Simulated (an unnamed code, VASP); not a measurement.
# Cross-check of BaZnPF between VASP and the unnamed code

Aim: how closely do two programs agree when they are given the same cell, functional and k mesh? The cell is taken from a series of runs on this material, whose earlier steps may have relaxed, scaled, displaced or heated it; both programs get it as it stands.

Calculated with the unnamed code; plane waves, with VASP 6.6.1 beside it; PBE, spin-orbit coupling.

## Step 1: Starting point

Symmetry: P4/nmm, No. 129, tetragonal system. The conventional cell has a = 4.156 Å, b = 4.156 Å, c = 9.457 Å, α = 90.00°, β = 90.00°, γ = 90.00°. Nearest to Ba lie 4 F at 2.62 Å and 4 P at 3.41 Å. Zn has 4 P at 2.51 Å nearest. P has 4 Zn at 2.51 Å and 4 Ba at 3.41 Å nearest. F has 4 Ba at 2.62 Å nearest. Farther neighbours and most contacts between anions are not listed.

Coordinates:

```xyz
8
Lattice="4.1563 0.0000 0.0000 0.0000 4.1563 0.0000 0.0000 0.0000 9.4574" Properties=species:S:1:pos:R:3 pbc="T T T"
Ba    0.0000    2.0782    6.3197
Ba    2.0782    0.0000    3.1377
Zn    0.0000    0.0000    0.0000
Zn    2.0782    2.0782    0.0000
P     2.0782    0.0000    8.0473
P     0.0000    2.0782    1.4101
F     0.0000    0.0000    4.7287
F     2.0782    2.0782    4.7287
```

## Step 2: VASP: single point, PBE, spin-orbit coupling

A single point takes one fixed geometry, so differences don't come from the geometry; what else differs is listed under the comparison.

Lines of VASP's logs that name or quote its potential files are left out.

Contents of INCAR:

```
SYSTEM = BaZnPF
PREC = Accurate
ENCUT = 520
EDIFF = 1E-06
NELM = 200
ISMEAR = 0
SIGMA = 0.01
LREAL = .FALSE.
ALGO = Normal
GGA = PE
LNONCOLLINEAR = .TRUE.
MAGMOM = 0 0 0 0 0 0 0 0 0 0 0 0 0 0 0 0 0 0 0 0 0 0 0 0
NBANDS = 84
GGA_COMPAT = .FALSE.
LASPH = .TRUE.
LSORBIT = .TRUE.
LORBIT = 11
LWAVE = .FALSE.
LCHARG = .FALSE.
ISIF = 2
EFERMI = MIDGAP
KPAR = 2
```

Contents of POSCAR:

```
BaZnPF
1.0
    4.1563400000      0.0000000000      0.0000000000
    0.0000000000      4.1563400000      0.0000000000
    0.0000000000      0.0000000000      9.4574300000
Ba Zn P F
2 2 2 2
Direct
    0.0000000000      0.5000000000      0.6682300000
    0.5000000000      0.0000000000      0.3317700000
    0.0000000000      0.0000000000      0.0000000000
    0.5000000000      0.5000000000      0.0000000000
    0.5000000000      0.0000000000      0.8509000000
    0.0000000000      0.5000000000      0.1491000000
    0.0000000000      0.0000000000      0.5000000000
    0.5000000000      0.5000000000      0.5000000000
```

Contents of KPOINTS:

```
Automatic mesh
0
Gamma
6 6 3
0 0 0
```

Potentials, in the order of the species: Ba_sv, Zn, P and F (PBE family, release 64).

Command:

```bash
$ mpirun -np 2 vasp_ncl
```

Numbers of over 12 decimals in the logs are rounded to 6 here.

Log:

```text
[banner, memory and clock lines left out]
running    2 mpi-ranks, on    1 nodes
 distrk:  each k-point on    1 cores,    2 groups
 distr:  one band on    1 cores,    1 groups

 POSCAR found type information on POSCAR BaZnP F
 POSCAR found :  4 types and       8 ions
 LDA part: xc-table for (Slater+PW92), standard interpolation
 POSCAR, INCAR and KPOINTS ok, starting setup
 FFT: planning ... GRIDC
 FFT: planning ... GRID_SOFT
 FFT: planning ... GRID
 WAVECAR not read
 entering main loop
       N       E                     dE             d eps       ncg     rms          rms(c)
DAV:   1     0.739118611056E+03    0.73912E+03   -0.30074E+04  3360   0.173E+03
DAV:   2     0.813995897146E+02   -0.65772E+03   -0.62519E+03  3568   0.440E+02
DAV:   3    -0.309980152414E+02   -0.11240E+03   -0.11021E+03  3688   0.188E+02
DAV:   4    -0.388067910916E+02   -0.78088E+01   -0.77637E+01  4240   0.464E+01
DAV:   5    -0.390705450858E+02   -0.26375E+00   -0.26342E+00  5104   0.802E+00    0.120E+01
DAV:   6    -0.356792346738E+02    0.33913E+01   -0.13036E+01  4812   0.457E+01    0.793E+00
DAV:   7    -0.357980835054E+02   -0.11885E+00   -0.37258E+00  4032   0.101E+01    0.443E+00
DAV:   8    -0.357777729937E+02    0.20311E-01   -0.31044E-01  4272   0.399E+00    0.142E+00
DAV:   9    -0.357712834856E+02    0.64895E-02   -0.74130E-02  4680   0.261E+00    0.299E-01
DAV:  10    -0.357732876683E+02   -0.20042E-02   -0.15428E-02  3856   0.584E-01    0.224E-01
DAV:  11    -0.357739671297E+02   -0.67946E-03   -0.10294E-03  4688   0.205E-01    0.130E-01
DAV:  12    -0.357746844551E+02   -0.71733E-03   -0.96198E-04  3676   0.166E-01    0.387E-02
DAV:  13    -0.357747038458E+02   -0.19391E-04   -0.19528E-04  4584   0.903E-02    0.156E-02
DAV:  14    -0.357747089861E+02   -0.51403E-05   -0.23661E-05  3780   0.277E-02    0.927E-03
DAV:  15    -0.357747098236E+02   -0.83751E-06   -0.57588E-06  3996   0.175E-02
   1 F= -.35774710E+02 E0= -.35774710E+02  d E =0.000000E+00  mag=     0.0000     0.0000     0.0000
```

OUTCAR, selected parts (step 2):

```text
ion  position               nearest neighbor table
   1  0.000  0.500  0.668-   7 2.62   8 2.62   7 2.62   8 2.62   5 3.41   5 3.41   5 3.41   5 3.41
                             4 3.76   3 3.76   4 3.76   3 3.76   2 4.33   2 4.33   2 4.33   2 4.33
   2  0.500  0.000  0.332-   7 2.62   8 2.62   8 2.62   7 2.62   6 3.41   6 3.41   6 3.41   6 3.41
                             3 3.76   4 3.76   4 3.76   3 3.76   1 4.33   1 4.33   1 4.33   1 4.33
   3  0.000  0.000  0.000-   5 2.51   6 2.51   6 2.51   5 2.51   4 2.94   4 2.94   4 2.94   4 2.94
                             2 3.76   1 3.76   2 3.76   1 3.76
   4  0.500  0.500  0.000-   5 2.51   6 2.51   5 2.51   6 2.51   3 2.94   3 2.94   3 2.94   3 2.94
                             1 3.76   2 3.76   2 3.76   1 3.76
   5  0.500  0.000  0.851-   3 2.51   4 2.51   4 2.51   3 2.51   1 3.41   1 3.41   1 3.41   1 3.41

  LATTYP: Found a simple tetragonal cell.
 ALAT       =     4.1563400000
 C/A-ratio  =     2.2754226074

 Subroutine GETGRP returns: Found 16 space group operations
 (whereof  8 operations were pure point group operations)

The static configuration has the point symmetry D_2d.
 The point group associated with its full space group is D_4h.

 Found     20 irreducible k-points:

   k-points           NKPTS =     20   k-points in BZ     NKDIM =     20   number of bands    NBANDS=     84

   dimension x,y,z NGX =    32 NGY =   32 NGZ =   70
   dimension x,y,z NGXF=    64 NGYF=   64 NGZF=  140

   ENCUT  =  520.0 eV  38.22 Ry    6.18 a.u.   7.73  7.73 17.58*2*pi/ulx,y,z

   NELECT =      68.0000    total number of electrons

 k-points in reciprocal lattice and weights: Automatic mesh
   0.00000000  0.00000000  0.00000000       0.009
   0.16666667  0.00000000  0.00000000       0.037
   0.33333333  0.00000000  0.00000000       0.037
   0.50000000  0.00000000  0.00000000       0.019
   0.16666667  0.16666667  0.00000000       0.037
   0.33333333  0.16666667  0.00000000       0.074
   0.50000000  0.16666667  0.00000000       0.037
   0.33333333  0.33333333  0.00000000       0.037
   0.50000000  0.33333333  0.00000000       0.037
[...]
0.50000000  0.33333333  0.33333333       0.074
   0.50000000  0.50000000  0.33333333       0.019

 average (electrostatic) potential at core
       1 -36.0621       2 -36.0621       3 -36.0278       4 -36.0278       5 -84.3586
       6 -84.3586       7 -76.6400       8 -76.6400

 E-fermi :   3.4948

 k-point     1 :       0.0000    0.0000    0.0000
  band No.  band energies     occupation
    ...
     64       2.7147      1.00000
     65       3.2310      1.00000
     66       3.2310      1.00000
     67       3.2857      1.00000
     68       3.2857      1.00000
     69       3.7038      0.00000
     70       3.7038      0.00000
     71       4.8708      0.00000
     72       4.8708      0.00000
     73       5.6522      0.00000
    ...

 k-point     2 :       0.1667    0.0000    0.0000
  band No.  band energies     occupation
    ...
     64       2.4224      1.00000
     65       2.7462      1.00000
     66       2.7462      1.00000
     67       3.1629      1.00000
     68       3.1629      1.00000
     69       4.4241      0.00000
     70       4.4241      0.00000
     71       5.6807      0.00000
     72       5.6807      0.00000
     73       5.8519      0.00000
    ...

 k-point     3 :       0.3333    0.0000    0.0000
  band No.  band energies     occupation
    ...
     64       1.9114      1.00000
     65       2.6628      1.00000
     66       2.6628      1.00000
     67       2.8534      1.00000
     68       2.8534      1.00000
     69       5.0371      0.00000
     70       5.0371      0.00000
     71       5.6880      0.00000
     72       5.6880      0.00000
     73       5.7899      0.00000
    ...

  Total        1.7281171      1.7281171      1.9104185      0.0000000      0.0000000      0.0000000
  in kB       16.9468300     16.9468300     18.7345741      0.0000000      0.0000000      0.0000000
  external PRESSURE =      17.5427447 kB  Pullay stress =       0.0000000 kB

  energy-cutoff  :      520.00
  volume of cell :      163.38
      direct lattice vectors                 reciprocal lattice vectors
     4.156340000  0.000000000  0.000000000     0.240596294  0.000000000  0.000000000
     0.000000000  4.156340000  0.000000000     0.000000000  0.240596294  0.000000000
     0.000000000  0.000000000  9.457430000     0.000000000  0.000000000  0.105736971

 POSITION                                       TOTAL-FORCE (eV/Angst)
 -----------------------------------------------------------------------------------
      0.00000      2.07817      6.31974        -0.000000      0.000000      0.294016
      2.07817      0.00000      3.13769         0.000000      0.000000     -0.294016
      0.00000      0.00000      0.00000         0.000000      0.000000      0.000000
      2.07817      2.07817      0.00000         0.000000     -0.000000      0.000000
      2.07817      0.00000      8.04733         0.000000     -0.000000     -0.015138
      0.00000      2.07817      1.41010        -0.000000      0.000000      0.015138
      0.00000      0.00000      4.72872        -0.000000      0.000000      0.000000
      2.07817      2.07817      4.72872         0.000000      0.000000      0.000000
 -----------------------------------------------------------------------------------
    total drift:                                0.000000     -0.000000      0.000000

  FREE ENERGIE OF THE ION-ELECTRON SYSTEM (eV)
  ---------------------------------------------------
  free  energy   TOTEN  =       -35.7747098236 eV

  energy  without entropy=      -35.7747098236  energy(sigma->0) =      -35.77470982

 Spin-Orbit-Coupling matrix elements
 Ion:    1  E_soc:     -0.3870776
 Ion:    2  E_soc:     -0.3870776
 Ion:    3  E_soc:     -0.0084871
 Ion:    4  E_soc:     -0.0084871
 Ion:    5  E_soc:     -0.0009888
 Ion:    6  E_soc:     -0.0009888
 Ion:    7  E_soc:     -0.0005451
 Ion:    8  E_soc:     -0.0005451

 total charge
# of ion       s       p       d       tot
------------------------------------------
    1        2.005   5.627   0.277   7.909
    2        2.005   5.627   0.277   7.909
    3        0.527   0.458   9.763  10.748
    4        0.527   0.458   9.763  10.748
    5        1.028   1.482   0.000   2.510
    6        1.028   1.482   0.000   2.510
    7        1.737   4.369   0.000   6.106
    8        1.737   4.369   0.000   6.106
--------------------------------------------------
tot         10.595  23.872  20.080  54.547

 magnetization (x)
# of ion       s       p       d       tot
------------------------------------------
    1        0.000   0.000   0.000   0.000
    2        0.000   0.000   0.000   0.000
    3        0.000   0.000   0.000   0.000
    4        0.000   0.000   0.000   0.000
    5        0.000   0.000   0.000   0.000
    6        0.000   0.000   0.000   0.000
    7        0.000   0.000   0.000   0.000
    8        0.000   0.000   0.000   0.000
--------------------------------------------------
tot          0.000   0.000   0.000   0.000

 magnetization (y)
# of ion       s       p       d       tot
------------------------------------------
    1        0.000   0.000   0.000   0.000
    2        0.000   0.000   0.000   0.000
    3       -0.000   0.000  -0.000   0.000
    4        0.000   0.000   0.000   0.000
    5        0.000   0.000   0.000   0.000
    6        0.000   0.000   0.000   0.000
    7        0.000  -0.000   0.000  -0.000
    8        0.000   0.000   0.000   0.000
--------------------------------------------------
tot         -0.000   0.000   0.000   0.000

 magnetization (z)
# of ion       s       p       d       tot
------------------------------------------
    1        0.000   0.000   0.000   0.000
    2        0.000   0.000   0.000   0.000
    3        0.000   0.000   0.000   0.000
    4        0.000   0.000  -0.000   0.000
    5        0.000   0.000   0.000   0.000
    6        0.000   0.000   0.000   0.000
    7        0.000   0.000   0.000   0.000
    8        0.000   0.000   0.000   0.000
--------------------------------------------------
tot          0.000   0.000  -0.000   0.000

[... 3 further parts left out ...]
```

Harder data sets than Ba_sv exist (the GW ones), and pressures, volumes and forces can shift noticeably with them.

(Part 1 of 2 ends here.)

[Lines on the potential files, build, host, timing and source positions are cut from VASP's logs without a mark.]

[Logs are printed without paths, hosts, clocks, repeated set-up lines and the standing remarks that a program may print on its own settings, such as how far it seeks lower states.]

[Hosts, paths, dates, database ids (printed as entryN), source tags and the programs' standing remarks are cut or masked in the printed files.]

[VASP runs that did not converge can be left out without a line of their own.]
